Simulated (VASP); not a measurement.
A run of VASP 6.6.1 is set up as follows.

The input POSCAR:

```
HfC
1.0
    0.0000000000      2.3250000000      2.3250000000
    2.3250000000      0.0000000000      2.3250000000
    2.3250000000      2.3250000000      0.0000000000
Hf C
1 1
Direct
    0.5000000000      0.5000000000      0.5000000000
    0.0000000000      0.0000000000      0.0000000000
```

File INCAR.step1:

```
PREC = Accurate
ENCUT = 520
ISMEAR = 0
SIGMA = 0.1
LREAL = F
LASPH = T
NELM = 60
NBANDS = 14
GGA = PE
ALGO = Normal
EDIFF = 1E-4
LWAVE = T
LCHARG = F
```

The input INCAR.step2:

```
PREC = Accurate
ENCUT = 520
EDIFF = 1E-6
ISMEAR = 0
SIGMA = 0.1
LREAL = F
LASPH = T
NELM = 60
ALGO = Normal
ISIF = 2
LWAVE = F
LCHARG = T
METAGGA = R2SCAN
LMIXTAU = T
LELF = T
LVHAR = T
NBANDS = 14
ISTART = 1
```

File KPOINTS:

```
regular mesh
0
Gamma
  8 8 8
```

Potentials or basis: VASP PAW PBE potentials, release 64 (Hf_pv, C).

Launch:

```bash
$ cat potpaw_PBE.64/Hf_pv/POTCAR potpaw_PBE.64/C/POTCAR > POTCAR
$ cp INCAR.step1 INCAR
$ mpirun -np 1 vasp_std > vasp.out
$ cp INCAR.step2 INCAR
$ mpirun -np 1 vasp_std > vasp.out
```

(1) Estimate the pressure.

(2) What does it give for the band gap on the k mesh?

## Answers

(1) -2.5 GPa.

(2) none (metal or under the smearing width).

Caveat: the PAW data sets were made with another functional, which shifts forces and pressure a little.

The r2SCAN single point behind this (2 atoms in its input) took 58 s of wall time on one MPI rank of AMD EPYC 9R45 (Zen 5). The host was shared with other jobs, which can slow a run.
